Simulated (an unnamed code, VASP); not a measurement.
# CuF2 (CuF2 monolayer) in two plane-wave programs, part 3 of 3

Aim: how closely do two programs agree when they are given the same cell, functional and k mesh? The cell is taken from a series of runs on this material, whose earlier steps may have relaxed, scaled, displaced or heated it; both programs get it as it stands.

VASP 6.6.1 and the unnamed code.

So far: Set-up; the unnamed code: single point, LDA, DFT+U, pair 1; VASP: single point, LDA, DFT+U, pair 1; Comparison; the unnamed code: single point, LDA, DFT+U, pair 2.

### Step 6. VASP: single point, LDA, DFT+U, pair 2

Level of this step: LDA, DFT+U (Cu d 3 eV), spin-polarised from a ferromagnetic start; plane waves and PAW (Cu, F) (VASP).

The same cell, functional (in two slightly different forms), mesh and smearing now go to VASP, with its own data sets.

Contents of INCAR:

```
SYSTEM = CuF2
PREC = Accurate
ENCUT = 520
EDIFF = 1E-06
NELM = 200
ISMEAR = -1
SIGMA = 0.05
LREAL = .FALSE.
ALGO = Normal
GGA = PW92
NBANDS = 53
ISPIN = 2
MAGMOM = 0.54 0.54 0.54 0.07 0.07 0.07 0.07 0.07 0.07
LDAU = .TRUE.
LDAUTYPE = 2
LDAUL = 2 -1
LDAUU = 3 0
LDAUJ = 0 0
LDAUPRINT = 1
LASPH = .TRUE.
LMAXMIX = 4
LORBIT = 11
LWAVE = .FALSE.
LCHARG = .FALSE.
ISIF = 2
GGA_COMPAT = .FALSE.
KPAR = 2
```

Contents of POSCAR:

```
CuF2
1.0
    3.7327980000      3.7327980000      0.0000000000
    0.0000000000     11.1983940000      0.0000000000
    0.0000000000      0.0000000000     15.0000000000
Cu F
3 6
Direct
    0.0000000000      0.0000000000      0.5000000000
    0.0000000000      0.3333333333      0.5000000000
    0.0000000000      0.6666666667      0.5000000000
    0.5000000000      0.8333333333      0.5000000000
    0.5000000000      0.1666666667      0.5000000000
    0.5000000000      0.5000000000      0.5000000000
    0.0000000000      0.1666666667      0.5000000000
    0.0000000000      0.5000000000      0.5000000000
    0.0000000000      0.8333333333      0.5000000000
```

Contents of KPOINTS:

```
Automatic mesh
0
Gamma
9 6 1
0 0 0
```

Potentials, in the order of the species: Cu and F (LDA family, release 64).

On the command line:

```console
> mpirun -np 2 vasp_std
```

Numbers of over 12 decimals in the logs are rounded to 6 here.

Log:

```text
[banner, memory and clock lines left out]
running    2 mpi-ranks, on    1 nodes
[...]
[... a notice as in an earlier step ...]

 LDA part: xc-table for (Slater(with rela. corr.)+PW92), standard interpolation
 POSCAR, INCAR and KPOINTS ok, starting setup
[...]
entering main loop
       N       E                     dE             d eps       ncg     rms          rms(c)
DAV:   1     0.836173193840E+03    0.83617E+03   -0.27907E+04  4240   0.115E+03
DAV:   2     0.137230166877E+03   -0.69894E+03   -0.61525E+03  5133   0.303E+02
DAV:   3    -0.349122521644E+02   -0.17214E+03   -0.16886E+03  6142   0.178E+02
DAV:   4    -0.444404748515E+02   -0.95282E+01   -0.95033E+01  5958   0.559E+01
[...]
DAV:  25    -0.368153535937E+02   -0.48663E-05   -0.34927E-07  3233   0.424E-03    0.387E-04
DAV:  26    -0.368153548314E+02   -0.12377E-05   -0.11766E-07  3348   0.515E-03    0.353E-04
DAV:  27    -0.368153554908E+02   -0.65941E-06   -0.69247E-08  3058   0.282E-03
   1 F= -.36815355E+02 E0= -.36808380E+02  d E =-.139511E-01  mag=     2.3174
```

OUTCAR, selected parts (step 6):

```text
  Total       -7.0350090     -7.0350090     -0.2640423      0.0008681      0.0000000      0.0000000
  in kB      -17.9760286    -17.9760286     -0.6746874      0.0022181      0.0000000      0.0000000
  external PRESSURE =     -12.2089148 kB  Pullay stress =       0.0000000 kB

 POSITION                                       TOTAL-FORCE (eV/Angst)
 -----------------------------------------------------------------------------------
      0.00000      0.00000      7.50000         0.000000      0.000000      0.000000
      0.00000      3.73280      7.50000         0.000000      0.000000     -0.000000
      0.00000      7.46560      7.50000         0.000000      0.000000      0.000000
      1.86640     11.19839      7.50000         0.000000      0.000000     -0.000000
      1.86640      3.73280      7.50000         0.000000     -0.000000      0.000000
      1.86640      7.46560      7.50000         0.000000      0.000000     -0.000000
      0.00000      1.86640      7.50000        -0.000000      0.000000     -0.000000
      0.00000      5.59920      7.50000         0.000000     -0.000000      0.000000
      0.00000      9.33199      7.50000         0.000000      0.000000      0.000000
 -----------------------------------------------------------------------------------
    total drift:                                0.000000      0.000000      0.000000

  FREE ENERGIE OF THE ION-ELECTRON SYSTEM (eV)
  ---------------------------------------------------
  free  energy   TOTEN  =       -36.8153554908 eV

  energy  without entropy=      -36.8014043644  energy(sigma->0) =      -36.80837993

 magnetization (x)
# of ion       s       p       d       tot
------------------------------------------
    1        0.013   0.010   0.604   0.627
    2        0.013   0.010   0.604   0.627
    3        0.013   0.010   0.604   0.627
    4        0.006   0.063   0.000   0.069
    5        0.006   0.063   0.000   0.069
    6        0.006   0.063   0.000   0.069
    7        0.006   0.063   0.000   0.069
    8        0.006   0.063   0.000   0.069
    9        0.006   0.063   0.000   0.069
--------------------------------------------------
tot          0.074   0.410   1.812   2.296

[... 1 part as in an earlier step ...]

[... 2 further parts left out ...]
[key lines of the parts left out:]
E-fermi :  -5.5377
```

### Step 7. Comparison

What differs besides the data sets and the points named for the pairs above, as far as they apply: the data sets hold 99 valence electrons in the unnamed code (on its default PAW (the set named soft_2) files) and 75 in VASP. Total energies have different zeros and are not compared.

Both answers:

```tsv
quantity	unnamed code	VASP	difference
total moment (μB)	2.12	2.32	-0.20
moment on Cu1 (μB)	0.54	0.63	-0.08
moment on Cu2 (μB)	0.54	0.63	-0.08
moment on Cu3 (μB)	0.54	0.63	-0.08
moment on F4 (μB)	0.07	0.07	0.00
moment on F5 (μB)	0.07	0.07	0.00
moment on F6 (μB)	0.07	0.07	0.00
moment on F7 (μB)	0.07	0.07	0.00
moment on F8 (μB)	0.07	0.07	0.00
```

Where the cell holds vacuum, a pressure given here is an average over it and none of the material. The two runs ended with unlike total or site moments, perhaps in different magnetic states; the other differences may follow from that, so they don't measure the programs' precision.

### Step 8. Results

| Item | Value |
| --- | --- |
| difference in total moment (single point, LDA, DFT+U, pair 1) | -0.37 μB |
| difference in total moment (single point, LDA, DFT+U, pair 2) | -0.20 μB |

In words: The difference in total moment is -0.37 μB (single point, LDA, DFT+U, pair 1). The data sets hold unlike numbers of valence electrons (99 in the unnamed code and 75 in VASP), so part of the differences may come from the potentials. The runs of the single point, LDA, DFT+U, pair 1 pair ended with unlike moments, so it says little about numerical agreement. What causes the difference of the single point, LDA, DFT+U, pair 1 pair stays open here. The runs of the single point, LDA, DFT+U, pair 2 pair ended with unlike moments, so it says little about numerical agreement. What causes the difference of the single point, LDA, DFT+U, pair 2 pair stays open here. Pairs 1 and 2 hold one cell, so they aren't independent. How closely two codes agree says nothing of how well the functional describes the real material.

[Lines on the potential files, build, host, timing and source positions are cut from VASP's logs without a mark.]

[Logs are printed without paths, hosts, clocks, repeated set-up lines and the standing remarks that a program may print on its own settings, such as how far it seeks lower states.]

[Hosts, paths, dates, database ids (printed as entryN), source tags and the programs' standing remarks are cut or masked in the printed files.]

[VASP runs that did not converge can be left out without a line of their own.]
